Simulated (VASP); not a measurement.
**CaS (Oldhamite): from the relaxed cell to its vibrations**

What lattice, stiffness and vibrations does CaS (Oldhamite) have at one level of theory? The starting structure is a measured crystal structure from the Crystallography Open Database. All runs use LDA.

Program: VASP 6.6.1. Level of theory: Kohn-Sham DFT with plane waves and PAW; LDA. Results are calculated unless marked as measured.

### 1. The structure

The structure is cubic, space group Fm-3m (No. 225). The conventional cell has a = 5.690 Å, b = 5.690 Å, c = 5.690 Å, α = 90.00°, β = 90.00°, γ = 90.00°. Ca has 6 S at 2.85 Å nearest. Nearest to S lie 6 Ca at 2.85 Å. Farther neighbours and most contacts between anions are not listed.

Structure file:

```cif
data_structure
_symmetry_space_group_name_H-M 'Fm-3m'
_symmetry_Int_Tables_number 225
_cell_length_a 5.6903
_cell_length_b 5.6903
_cell_length_c 5.6903
_cell_angle_alpha 90.000
_cell_angle_beta 90.000
_cell_angle_gamma 90.000
_cell_volume 184.25
loop_
_atom_site_label
_atom_site_type_symbol
_atom_site_symmetry_multiplicity
_atom_site_Wyckoff_symbol
_atom_site_fract_x
_atom_site_fract_y
_atom_site_fract_z
_atom_site_occupancy
Ca1 Ca 4 a 0.00000 0.00000 0.00000 1
S1 S 4 b 0.50000 0.00000 0.00000 1
```

### 2. Relaxation

This run starts from the cell of an earlier relaxation, which isn't shown; the restart sets up the plane waves anew.

INCAR reads:

```
SYSTEM = CaS
PREC = Accurate
ENCUT = 500
EDIFF = 1E-07
NELM = 100
ISMEAR = 0
SIGMA = 0.03
LREAL = .FALSE.
ALGO = Normal
GGA = CA
NBANDS = 14
LORBIT = 11
LWAVE = .FALSE.
LCHARG = .FALSE.
KPAR = 4
IBRION = 2
NSW = 50
ISIF = 3
EDIFFG = -0.002
```

POSCAR reads:

```
CaS
1.0
    0.0000000000      2.7857556696      2.7857556696
    2.7857556696      0.0000000000      2.7857556696
    2.7857556696      2.7857556696      0.0000000000
Ca S
1 1
Direct
    0.0000000000      0.0000000000      0.0000000000
    0.5000000000      0.5000000000      0.5000000000
```

KPOINTS reads:

```
Automatic mesh
0
Gamma
6 6 6
0 0 0
```

PAW data sets: Ca_sv and S (LDA family, release 64).

Command:

```
$ mpirun -np 4 vasp_std
```

Output:

```text
[banner, memory and clock lines left out]
running    4 mpi-ranks, on    1 nodes
 distrk:  each k-point on    1 cores,    4 groups
 distr:  one band on    1 cores,    1 groups

 POSCAR found type information on POSCAR CaS
 POSCAR found :  2 types and       2 ions
 LDA part: xc-table for (Slater(with rela. corr.)+CA(PZ))
 , standard interpolation
 POSCAR, INCAR and KPOINTS ok, starting setup
 FFT: planning ... GRIDC
 FFT: planning ... GRID_SOFT
 FFT: planning ... GRID
 WAVECAR not read
 entering main loop
       N       E                     dE             d eps       ncg     rms          rms(c)
DAV:   1     0.105650529973E+03    0.10565E+03   -0.77061E+03   448   0.105E+03
DAV:   2    -0.690350422757E+01   -0.11255E+03   -0.10712E+03   562   0.258E+02
DAV:   3    -0.114943250136E+02   -0.45908E+01   -0.45530E+01   570   0.512E+01
DAV:   4    -0.117248674656E+02   -0.23054E+00   -0.23030E+00   662   0.968E+00
DAV:   5    -0.117269035153E+02   -0.20360E-02   -0.20359E-02   564   0.104E+00    0.525E+00
DAV:   6    -0.114678261728E+02    0.25908E+00   -0.43032E-01   520   0.338E+00    0.347E+00
DAV:   7    -0.114361294625E+02    0.31697E-01   -0.91535E-02   620   0.201E+00    0.164E+00
DAV:   8    -0.114328683644E+02    0.32611E-02   -0.11628E-02   556   0.103E+00    0.194E-01
DAV:   9    -0.114326349670E+02    0.23340E-03   -0.86167E-04   540   0.295E-01    0.710E-02
DAV:  10    -0.114326628989E+02   -0.27932E-04   -0.16295E-04   686   0.985E-02    0.180E-02
DAV:  11    -0.114326663172E+02   -0.34183E-05   -0.12768E-05   514   0.380E-02    0.407E-03
DAV:  12    -0.114326664262E+02   -0.10894E-06   -0.38675E-07   648   0.455E-03    0.353E-03
DAV:  13    -0.114326664126E+02    0.13582E-07   -0.68262E-08   284   0.297E-03
   1 F= -.11432666E+02 E0= -.11432666E+02  d E =-.114327E+02
 curvature:   0.00 expect dE= 0.000E+00 dE for cont linesearch  0.000E+00
 trial: gam= 0.00000 g(F)=  0.378E-60 g(S)=  0.439E-08 ort = 0.000E+00 (trialstep = 0.100E+01)
 search vector abs. value=  0.449E-08
 reached required accuracy - stopping structural energy minimisation
```

It took 4.6 s on 4 MPI ranks of Intel Xeon Platinum 8259CL at 2.50GHz (Skylake/Cascade Lake), shared host; peak memory 0.56 GiB.

The logs omit lines about the potential files and the build; timing stands in the text.

Parts of OUTCAR (step 2):

```text
ion  position               nearest neighbor table
   1  0.000  0.000  0.000-   2 2.79   2 2.79   2 2.79   2 2.79   2 2.79   2 2.79
   2  0.500  0.500  0.500-   1 2.79   1 2.79   1 2.79   1 2.79   1 2.79   1 2.79

  LATTYP: Found a face centered cubic cell.
 ALAT       =     5.5715113392

 Subroutine GETGRP returns: Found 48 space group operations
 (whereof 48 operations were pure point group operations)

The static configuration has the point symmetry O_h .

 Found     16 irreducible k-points:

   k-points           NKPTS =     16   k-points in BZ     NKDIM =     16   number of bands    NBANDS=     14

   dimension x,y,z NGX =    30 NGY =   30 NGZ =   30
   dimension x,y,z NGXF=    60 NGYF=   60 NGZF=   60

   ENCUT  =  500.0 eV  36.75 Ry    6.06 a.u.   7.18  7.18  7.18*2*pi/ulx,y,z

   NELECT =      16.0000    total number of electrons

 k-points in reciprocal lattice and weights: Automatic mesh
   0.00000000  0.00000000  0.00000000       0.005
   0.16666667  0.00000000  0.00000000       0.037
   0.33333333  0.00000000  0.00000000       0.037
   0.50000000  0.00000000  0.00000000       0.019
   0.16666667  0.16666667  0.00000000       0.028
   0.33333333  0.16666667  0.00000000       0.111
   0.50000000  0.16666667  0.00000000       0.111
  -0.33333333  0.16666667  0.00000000       0.111
  -0.16666667  0.16666667  0.00000000       0.056
[...]
-0.33333333  0.33333333  0.16666667       0.111
  -0.33333333  0.50000000  0.16666667       0.056

 average (electrostatic) potential at core
       1 -44.4065       2 -87.0053

 E-fermi :   3.1912

 k-point     1 :       0.0000    0.0000    0.0000
  band No.  band energies     occupation
    ...
      4     -16.7620      2.00000
      5      -8.4672      2.00000
      6       3.0525      2.00000
      7       3.0525      2.00000
      8       3.0525      2.00000
      9       6.9868      0.00000
     10       6.9868      0.00000
     11       6.9868      0.00000
     12       7.3601      0.00000
     13       7.6888      0.00000
    ...

 k-point     2 :       0.1667    0.0000    0.0000
  band No.  band energies     occupation
    ...
      4     -16.7665      2.00000
      5      -8.2408      2.00000
      6       1.8970      2.00000
      7       2.6141      2.00000
      8       2.6141      2.00000
      9       7.0519      0.00000
     10       7.4172      0.00000
     11       7.4172      0.00000
     12       8.4888      0.00000
     13       8.4888      0.00000
    ...

 k-point     3 :       0.3333    0.0000    0.0000
  band No.  band energies     occupation
    ...
      4     -16.7755      2.00000
      5      -7.7470      2.00000
      6       0.3052      2.00000
      7       1.9701      2.00000
      8       1.9701      2.00000
      9       7.4575      0.00000
     10       8.4466      0.00000
     11       8.4466      0.00000
     12       9.8958      0.00000
     13      10.1788      0.00000
    ...

  Total       -0.0002462     -0.0002462     -0.0002462     -0.0000000     -0.0000000      0.0000000
  in kB       -0.0091249     -0.0091249     -0.0091249     -0.0000000     -0.0000000      0.0000000
  external PRESSURE =      -0.0091249 kB  Pullay stress =       0.0000000 kB

  energy-cutoff  :      500.00
  volume of cell :       43.24
      direct lattice vectors                 reciprocal lattice vectors
     0.000000000  2.785755670  2.785755670    -0.179484513  0.179484513  0.179484513
     2.785755670  0.000000000  2.785755670     0.179484513 -0.179484513  0.179484513
     2.785755670  2.785755670  0.000000000     0.179484513  0.179484513 -0.179484513

 POSITION                                       TOTAL-FORCE (eV/Angst)
 -----------------------------------------------------------------------------------
      0.00000      0.00000      0.00000        -0.000000     -0.000000     -0.000000
      2.78576      2.78576      2.78576         0.000000      0.000000      0.000000
 -----------------------------------------------------------------------------------
    total drift:                               -0.000000      0.000000      0.000000

  FREE ENERGIE OF THE ION-ELECTRON SYSTEM (eV)
  ---------------------------------------------------
  free  energy   TOTEN  =       -11.4326664126 eV

  energy  without entropy=      -11.4326664126  energy(sigma->0) =      -11.43266641

 reached required accuracy - stopping structural energy minimisation

 total charge
# of ion       s       p       d       tot
------------------------------------------
    1        2.037   5.857   0.282   8.176
    2        1.315   2.477   0.000   3.792
--------------------------------------------------
tot          3.352   8.334   0.282  11.968

[... 3 further parts left out ...]
```

CONTCAR:

```
CaS
   1.00000000000000
     0.0000000000000000    2.7857556695999999    2.7857556695999999
     2.7857556695999999    0.0000000000000000    2.7857556695999999
     2.7857556695999999    2.7857556695999999    0.0000000000000000
  Ca              S
     1     1
Direct
     0.0000000000000000    0.0000000000000000    0.0000000000000000
     0.5000000000000000    0.5000000000000000    0.5000000000000000
```

The run keeps the 48 symmetry operations of its start, so it cannot find a distortion of lower symmetry.

The relaxed cell holds 21.619 Å³ an atom, with a = 5.572 Å (-2.1 % against the database cell). Pressures at 0.985 and 1.015 times this volume, from two more relaxations that aren't shown, give a bulk modulus of 67.7 GPa.

### 3. Elastic constants

INCAR reads:

```
SYSTEM = CaS
PREC = Accurate
ENCUT = 700
EDIFF = 1E-08
NELM = 100
ISMEAR = 0
SIGMA = 0.03
LREAL = .FALSE.
ALGO = Normal
GGA = CA
NBANDS = 14
LORBIT = 11
LWAVE = .FALSE.
LCHARG = .FALSE.
KPAR = 4
IBRION = 6
NFREE = 2
POTIM = 0.015
ISIF = 3
NSW = 1
```

POSCAR is that of step 2.

KPOINTS reads:

```
Automatic mesh
0
Gamma
8 8 8
0 0 0
```

Command:

```
$ mpirun -np 4 vasp_std
```

Output:

```text
[... set-up lines as in an earlier step ...]
 entering main loop
       N       E                     dE             d eps       ncg     rms          rms(c)
DAV:   1     0.128223644128E+03    0.12822E+03   -0.91348E+03   812   0.136E+03
DAV:   2    -0.530144421050E+01   -0.13353E+03   -0.12634E+03   926   0.298E+02
DAV:   3    -0.113766539860E+02   -0.60752E+01   -0.59930E+01  1098   0.592E+01
DAV:   4    -0.117247195514E+02   -0.34807E+00   -0.34747E+00  1248   0.120E+01
[...]
DAV:  11    -0.114340672498E+02   -0.33027E-05   -0.13979E-05   952   0.381E-02    0.374E-03
DAV:  12    -0.114340673111E+02   -0.61335E-07   -0.47317E-07  1204   0.503E-03    0.348E-03
DAV:  13    -0.114340673013E+02    0.98273E-08   -0.49176E-08   988   0.238E-03
   1 F= -.11434067E+02 E0= -.11434067E+02  d E =-.279103E-12
[... from here on, the cycles between the ionic steps are left out ...]
   2 F= -.11429791E+02 E0= -.11429791E+02  d E =-.124581E-31
   3 F= -.11428887E+02 E0= -.11428887E+02  d E =-.319092E-20
   4 F= -.11429791E+02 E0= -.11429791E+02  d E =-.125185E-31
   5 F= -.11428887E+02 E0= -.11428887E+02  d E =-.320773E-20
   6 F= -.11429791E+02 E0= -.11429791E+02  d E =-.125199E-31
   7 F= -.11428887E+02 E0= -.11428887E+02  d E =-.319221E-20
   8 F= -.11433010E+02 E0= -.11433010E+02  d E =-.915015E-34
   9 F= -.11433010E+02 E0= -.11433010E+02  d E =-.924888E-34
  10 F= -.11433010E+02 E0= -.11433010E+02  d E =-.932342E-34
  11 F= -.11433010E+02 E0= -.11433010E+02  d E =-.928780E-34
  12 F= -.11433010E+02 E0= -.11433010E+02  d E =-.932445E-34
  13 F= -.11433010E+02 E0= -.11433010E+02  d E =-.916716E-34
  14 F= -.11433634E+02 E0= -.11433634E+02  d E =-.276454E-12
  15 F= -.11433634E+02 E0= -.11433634E+02  d E =-.276424E-12
  16 F= -.11433633E+02 E0= -.11433633E+02  d E =-.276282E-12
  17 F= -.11433633E+02 E0= -.11433633E+02  d E =-.276418E-12
 Finite differences progress:
  Degree of freedom:   8/  8
  Displacement:        2/  2
  Total:              16/ 16
```

Wall time 4.2 min (4 MPI ranks); peak memory 1.4 GiB.

OUTCAR, selected parts (step 3):

```text
  Total        0.0157228      0.0097338      0.0097338      0.0000000      0.0000000      0.0000000
  in kB        0.5826150      0.3606896      0.3606896      0.0000000      0.0000000      0.0000000
  external PRESSURE =       0.4346647 kB  Pullay stress =       0.0000000 kB

 POSITION                                       TOTAL-FORCE (eV/Angst)
 -----------------------------------------------------------------------------------
      0.00000      0.00000      0.00000        -0.057970      0.000000      0.000000
      2.77076      2.78576      2.78576         0.057970      0.000000      0.000000
 -----------------------------------------------------------------------------------
    total drift:                                0.000104      0.000000      0.000000

  FREE ENERGIE OF THE ION-ELECTRON SYSTEM (eV)
  ---------------------------------------------------
  free  energy   TOTEN  =       -11.4336328858 eV

  energy  without entropy=      -11.4336328858  energy(sigma->0) =      -11.43363289

[... 3 further parts left out ...]
[key lines of the parts left out:]
E-fermi :   3.1837
```

The last energy, forces and stress in OUTCAR belong to the last displaced cell, not to that of POSCAR.

The elastic tensor has C11 = 155.8, C12 = 23.7, C44 = 35.0 GPa; its Hill averages are a bulk modulus of 67.7 and a shear modulus of 45.2 GPa.

### 4. Modes of the relaxed cell

INCAR reads:

```
SYSTEM = CaS
PREC = Accurate
ENCUT = 500
EDIFF = 1E-08
NELM = 100
ISMEAR = 0
SIGMA = 0.03
LREAL = .FALSE.
ALGO = Normal
GGA = CA
NBANDS = 14
LORBIT = 11
LWAVE = .FALSE.
LCHARG = .FALSE.
KPAR = 4
IBRION = 8
LEPSILON = .TRUE.
LPEAD = .TRUE.
ISIF = 2
```

POSCAR is that of step 3.

KPOINTS reads:

```
Automatic mesh
0
Gamma
14 14 14
0 0 0
```

Command:

```
$ mpirun -np 4 vasp_std
```

Output:

```text
[... set-up lines as in an earlier step ...]
 entering main loop
       N       E                     dE             d eps       ncg     rms          rms(c)
DAV:   1     0.108655975485E+03    0.10866E+03   -0.76523E+03  2912   0.105E+03
DAV:   2    -0.681934837816E+01   -0.11548E+03   -0.10937E+03  3500   0.263E+02
DAV:   3    -0.114963059232E+02   -0.46770E+01   -0.46341E+01  3940   0.512E+01
DAV:   4    -0.117252666488E+02   -0.22896E+00   -0.22879E+00  4280   0.971E+00
[...]
DAV:  12    -0.114335984989E+02   -0.67500E-07   -0.40056E-07  4442   0.468E-03    0.350E-03
DAV:  13    -0.114335984875E+02    0.11414E-07   -0.56293E-08  3492   0.252E-03    0.663E-04
DAV:  14    -0.114335984845E+02    0.29636E-08   -0.10601E-08  2590   0.620E-04
   1 F= -.11433598E+02 E0= -.11433598E+02  d E =-.260580E-11
 Linear response reoptimize wavefunctions to high precision
DAV:   1    -0.114335984845E+02    0.42974E-10   -0.77909E-10  2048   0.266E-04
 Linear response to external field (no local field effect), progress :
  Direction:   1
[...]
RMM:  19    -0.400716359805E+00   -0.18235E-06   -0.93225E-07 14627   0.851E-04    0.133E-04
 first order change of Fermi-energy  -0.21980E+00
 force on displaced ion       1 direction 1 :  -3.846   0.000   0.000
 Born effective charge ion    1 direction 1 :   2.355   0.000   0.000
 Linear response progress:
  Degree of freedom:   2/  2
       N       E                     dE             d eps       ncg     rms          rms(c)
RMM:   1    -0.116717166568E+00   -0.11672E+00   -0.83786E-02 16206   0.168E+00
RMM:   2    -0.106501902604E+00    0.10215E-01   -0.93109E-03 13305   0.507E-01    0.110E-01
RMM:   3    -0.107114513982E+00   -0.61261E-03   -0.83846E-04 13351   0.156E-01    0.392E-02
RMM:   4    -0.107797755438E+00   -0.68324E-03   -0.22825E-04 13116   0.652E-02    0.170E-02
[...]
RMM:  13    -0.107859970286E+00    0.32490E-07    0.15311E-07 16461   0.403E-05    0.224E-06
RMM:  14    -0.107859984266E+00   -0.13980E-07   -0.75246E-08 15996   0.248E-05    0.239E-06
RMM:  15    -0.107859987359E+00   -0.30924E-08    0.70329E-08 14479   0.185E-05    0.258E-06
 first order change of Fermi-energy   0.21750E+00
 force on displaced ion       2 direction 1 :  -3.858   0.000   0.000
 Born effective charge ion    2 direction 1 :  -2.356   0.000   0.000
 Born effective charges drift removed
 Linear response finished
```

It took 8 min on 4 MPI ranks; peak memory 2.6 GiB.

OUTCAR, selected parts (step 4):

```text
  Total       -0.0048177     -0.0048177     -0.0048177      0.0000000      0.0000000      0.0000000
  in kB       -0.1785217     -0.1785217     -0.1785217      0.0000000      0.0000000      0.0000000
  external PRESSURE =      -0.1785217 kB  Pullay stress =       0.0000000 kB

 POSITION                                       TOTAL-FORCE (eV/Angst)
 -----------------------------------------------------------------------------------
      0.00000      0.00000      0.00000        -0.000000      0.000000     -0.000000
      2.78576      2.78576      2.78576         0.000000     -0.000000      0.000000
 -----------------------------------------------------------------------------------
    total drift:                               -0.000000      0.000000      0.000000

 MACROSCOPIC STATIC DIELECTRIC TENSOR (including local field effects in DFT)
 ------------------------------------------------------
           5.395074     0.000000    -0.000000
           0.000000     5.395074     0.000000
          -0.000000    -0.000000     5.395074
 ------------------------------------------------------

 MACROSCOPIC STATIC DIELECTRIC TENSOR IONIC CONTRIBUTION
 ------------------------------------------------------
           6.031503     0.000000    -0.000000
           0.000000     6.031503    -0.000000
          -0.000000    -0.000000     6.031503
 ------------------------------------------------------

[... 1 part as in an earlier step ...]

[... 1 further part left out ...]
```

The zone-centre modes at 21.619 Å³ an atom are T1u 242.5 cm⁻¹.

(Part 1 of 2 ends here.)

[Lines on the potential files, build, host, timing and source positions are cut from VASP's logs without a mark.]

[Logs are printed without paths, hosts, clocks, repeated set-up lines and the standing remarks that a program may print on its own settings, such as how far it seeks lower states.]

[Hosts, paths, dates, database ids (printed as entryN), source tags and the programs' standing remarks are cut or masked in the printed files.]
